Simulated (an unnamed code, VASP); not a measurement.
# Cross-check of AlAs between VASP and the unnamed code

Wanted: the spread between two codes on one cell, functional and k mesh. The cell is a member of a volume series, scaled by 0.985 from a relaxed one, so a pressure remains.

Main program and level: unnamed code; plane waves, with VASP 6.6.1 beside it; single point at HSE06.

### Step 1. Starting point

It takes space group F-43m (No. 216, cubic). The conventional cell has a = 5.654 Å, b = 5.654 Å, c = 5.654 Å, α = 90.00°, β = 90.00°, γ = 90.00°. As has 4 Al at 2.45 Å nearest. Al has 4 As at 2.45 Å nearest. Farther neighbours are not listed.

Coordinates:

```
As Al
1.0
     0.00000    2.82724    2.82724
     2.82724    0.00000    2.82724
     2.82724    2.82724    0.00000
As Al
1 1
Direct
  0.75000 0.75000 0.75000
  0.00000 0.00000 0.00000
```

### Step 2. VASP: single point, HSE06, volume scaled by 0.985

A single point gives forces, pressure and levels at one fixed geometry, so differences don't come from the geometry; what else differs is listed under the comparison.

Lines of VASP's logs that name or quote its potential files are left out.

The run reads the wave functions of an earlier VASP run, which isn't shown here.

The input asks for a relaxation, which ended at its first step since no free force or stress exceeded the threshold; so it serves as a single point.

Input file INCAR:

```
SYSTEM = AlAs
PREC = Accurate
ENCUT = 450
EDIFF = 1E-06
NELM = 100
ISMEAR = 0
SIGMA = 0.03
LREAL = .FALSE.
ALGO = Normal
LHFCALC = .TRUE.
AEXX = 0.25
GGA = PE
HFSCREEN = 0.2
LASPH = .TRUE.
NBANDS = 10
PRECFOCK = Fast
LORBIT = 11
LWAVE = .FALSE.
LCHARG = .FALSE.
KPAR = 8
IBRION = 2
NSW = 30
ISIF = 4
EDIFFG = -0.01
```

Input file POSCAR:

```
AlAs
1.0
    0.0000000000      2.8272364175      2.8272364175
    2.8272364175      0.0000000000      2.8272364175
    2.8272364175      2.8272364175      0.0000000000
As Al
1 1
Direct
    0.7500000000      0.7500000000      0.7500000000
    0.0000000000      0.0000000000      0.0000000000
```

Input file KPOINTS:

```
Automatic mesh
0
Gamma
4 4 4
0 0 0
```

The projector-augmented-wave data sets are As and Al (PBE family, release 64).

On the command line:

```
> mpirun -np 8 vasp_std
```

Numbers of over 12 decimals in the logs are rounded to 6 here.

Output:

```text
[banner, memory and clock lines left out]
running    8 mpi-ranks, on    1 nodes
 distrk:  each k-point on    1 cores,    8 groups
 distr:  one band on    1 cores,    1 groups

 POSCAR found type information on POSCAR AsAl
 POSCAR found :  2 types and       2 ions
|                                                                             |
|           W    W    AA    RRRRR   N    N  II  N    N   GGGG   !!!           |
|           W    W   A  A   R    R  NN   N  II  NN   N  G    G  !!!           |
|           W    W  A    A  R    R  N N  N  II  N N  N  G       !!!           |
|           W WW W  AAAAAA  RRRRR   N  N N  II  N  N N  G  GGG   !            |
|           WW  WW  A    A  R   R   N   NN  II  N   NN  G    G                |
|           W    W  A    A  R    R  N    N  II  N    N   GGGG   !!!           |
|                                                                             |
|     For optimal performance we recommend to set                             |
|       NCORE = 2 up to number-of-cores-per-socket                            |
|     NCORE specifies how many cores store one orbital (NPAR=cpu/NCORE).      |
|     This setting can greatly improve the performance of VASP for DFT.       |
|     The default, NCORE=1 might be grossly inefficient on modern             |
|     multi-core architectures or massively parallel machines. Do your        |
|     Unfortunately you need to use the default for GW and RPA                |
|     calculations (for HF NCORE is supported but not extensively tested      |
|     yet).                                                                   |
|                                                                             |

 LDA part: xc-table for (Slater+PW92), standard interpolation
 found WAVECAR, reading the header
 POSCAR, INCAR and KPOINTS ok, starting setup
 FFT: planning ... GRIDC
 FFT: planning ... GRID_SOFT
 FFT: planning ... GRID
 reading WAVECAR
 the WAVECAR file was read successfully
 initial charge from wavefunction
 entering main loop
       N       E                     dE             d eps       ncg     rms          rms(c)
DAV:   1    -0.108964802542E+02   -0.10896E+02   -0.76317E-01   204   0.498E+00    0.892E+00
DAV:   2    -0.109011311606E+02   -0.46509E-02   -0.10183E-02   170   0.644E-01    0.575E+00
DAV:   3    -0.109002345358E+02    0.89662E-03   -0.31433E-04   178   0.129E-01    0.348E+00
DAV:   4    -0.108998806058E+02    0.35393E-03   -0.81878E-05   174   0.574E-02    0.204E+00
DAV:   5    -0.108997640972E+02    0.11651E-03   -0.33377E-05   180   0.364E-02    0.118E+00
DAV:   6    -0.108997268324E+02    0.37265E-04   -0.11946E-05   178   0.223E-02    0.679E-01
DAV:   7    -0.108997160393E+02    0.10793E-04   -0.45933E-06   186   0.139E-02    0.388E-01
DAV:   8    -0.108997136324E+02    0.24069E-05   -0.17509E-06   164   0.863E-03    0.222E-01
DAV:   9    -0.108997131531E+02    0.47929E-06   -0.67539E-07   128   0.555E-03
   1 F= -.10899713E+02 E0= -.10899713E+02  d E =-.108997E+02
 curvature:   0.00 expect dE= 0.000E+00 dE for cont linesearch  0.000E+00
 trial: gam= 0.00000 g(F)=  0.298E-45 g(S)=  0.242E-33 ort = 0.000E+00 (trialstep = 0.100E+01)
 search vector abs. value=  0.100E-09
 reached required accuracy - stopping structural energy minimisation
```

Hardware: 8 MPI ranks of Intel Xeon 6975P-C (Granite Rapids), shared host.

OUTCAR, selected parts (step 2):

```text
ion  position               nearest neighbor table
   1  0.750  0.750  0.750-   2 2.45   2 2.45   2 2.45   2 2.45
   2  0.000  0.000  0.000-   1 2.45   1 2.45   1 2.45   1 2.45

  LATTYP: Found a face centered cubic cell.
 ALAT       =     5.6544728350

 Subroutine GETGRP returns: Found 24 space group operations
 (whereof 24 operations were pure point group operations)

The static configuration has the point symmetry T_d .

 Found      8 irreducible k-points:

   k-points           NKPTS =      8   k-points in BZ     NKDIM =     64   number of bands    NBANDS=     10

   dimension x,y,z NGX =    28 NGY =   28 NGZ =   28
   dimension x,y,z NGXF=    56 NGYF=   56 NGZF=   56

   ENCUT  =  450.0 eV  33.07 Ry    5.75 a.u.   6.92  6.92  6.92*2*pi/ulx,y,z

   NELECT =       8.0000    total number of electrons

 k-points in reciprocal lattice and weights: Automatic mesh
   0.00000000  0.00000000  0.00000000       0.016
   0.25000000  0.00000000  0.00000000       0.125
   0.50000000  0.00000000  0.00000000       0.062
   0.25000000  0.25000000  0.00000000       0.094
   0.50000000  0.25000000  0.00000000       0.375
  -0.25000000  0.25000000  0.00000000       0.188
   0.50000000  0.50000000  0.00000000       0.047
  -0.25000000  0.50000000  0.25000000       0.094

  exchange ACFDT corr.  =         0.00000000  see jH, gK, PRB 81, 115126

 average (electrostatic) potential at core
       1 -45.7329       2 -72.2652

 E-fermi :   3.6541

 k-point     1 :       0.0000    0.0000    0.0000
  band No.  band energies     occupation
      1      -9.6284      2.00000
      2       3.4587      2.00000
      3       3.4587      2.00000
      4       3.4587      2.00000
      5       6.4742      0.00000
      6       8.6360      0.00000
      7       8.6360      0.00000
      8       8.6360      0.00000
      9      13.3982      0.00000
    ...

 k-point     2 :       0.2500    0.0000    0.0000
  band No.  band energies     occupation
      1      -8.9772      2.00000
      2      -0.1886      2.00000
      3       2.9405      2.00000
      4       2.9405      2.00000
      5       6.9483      0.00000
      6       9.3012      0.00000
      7       9.3012      0.00000
      8      10.9716      0.00000
      9      12.8168      0.00000
    ...

 k-point     3 :       0.5000    0.0000    0.0000
  band No.  band energies     occupation
      1      -8.0144      2.00000
      2      -2.6754      2.00000
      3       2.5542      2.00000
      4       2.5542      2.00000
      5       6.4334      0.00000
      6       9.0309      0.00000
      7       9.0309      0.00000
      8      12.1994      0.00000
      9      15.8958      0.00000
    ...

  Total        0.3368067      0.3368067      0.3368067      0.0000000      0.0000000     -0.0000000
  in kB       11.9391913     11.9391913     11.9391913      0.0000000      0.0000000     -0.0000000
  external PRESSURE =      11.9391913 kB  Pullay stress =       0.0000000 kB

  energy-cutoff  :      450.00
  volume of cell :       45.20
      direct lattice vectors                 reciprocal lattice vectors
     0.000000000  2.827236417  2.827236417    -0.176851146  0.176851146  0.176851146
     2.827236417  0.000000000  2.827236417     0.176851146 -0.176851146  0.176851146
     2.827236417  2.827236417  0.000000000     0.176851146  0.176851146 -0.176851146

 POSITION                                       TOTAL-FORCE (eV/Angst)
 -----------------------------------------------------------------------------------
      4.24085      4.24085      4.24085        -0.000000     -0.000000     -0.000000
      0.00000      0.00000      0.00000         0.000000      0.000000      0.000000
 -----------------------------------------------------------------------------------
    total drift:                                0.000001      0.000000      0.000000

  FREE ENERGIE OF THE ION-ELECTRON SYSTEM (eV)
  ---------------------------------------------------
  free  energy   TOTEN  =       -10.8997131531 eV

  energy  without entropy=      -10.8997131531  energy(sigma->0) =      -10.89971315

 reached required accuracy - stopping structural energy minimisation

 total charge
# of ion       s       p       d       tot
------------------------------------------
    1        1.198   1.749   0.025   2.972
    2        0.451   0.388   0.000   0.839
--------------------------------------------------
tot          1.650   2.137   0.025   3.811

[... 3 further parts left out ...]
```

CONTCAR:

```
AlAs
   1.00000000000000
     0.0000000000000000    2.8272364175000000    2.8272364175000000
     2.8272364175000000    0.0000000000000000    2.8272364175000000
     2.8272364175000000    2.8272364175000000    0.0000000000000000
  As              Al
     1     1
Direct
     0.7500000000000000    0.7500000000000000    0.7500000000000000
     0.0000000000000000    0.0000000000000000    0.0000000000000000
```

The k-mesh is coarse for exact exchange; levels may shift by about 0.1 eV on a finer one.

(Continued in part 2 of 2.)

[Lines on the potential files, build, host, timing and source positions are cut from VASP's logs without a mark.]

[Logs are printed without paths, hosts, clocks, repeated set-up lines and the standing remarks that a program may print on its own settings, such as how far it seeks lower states.]

[Hosts, paths, dates, database ids (printed as entryN), source tags and the programs' standing remarks are cut or masked in the printed files.]
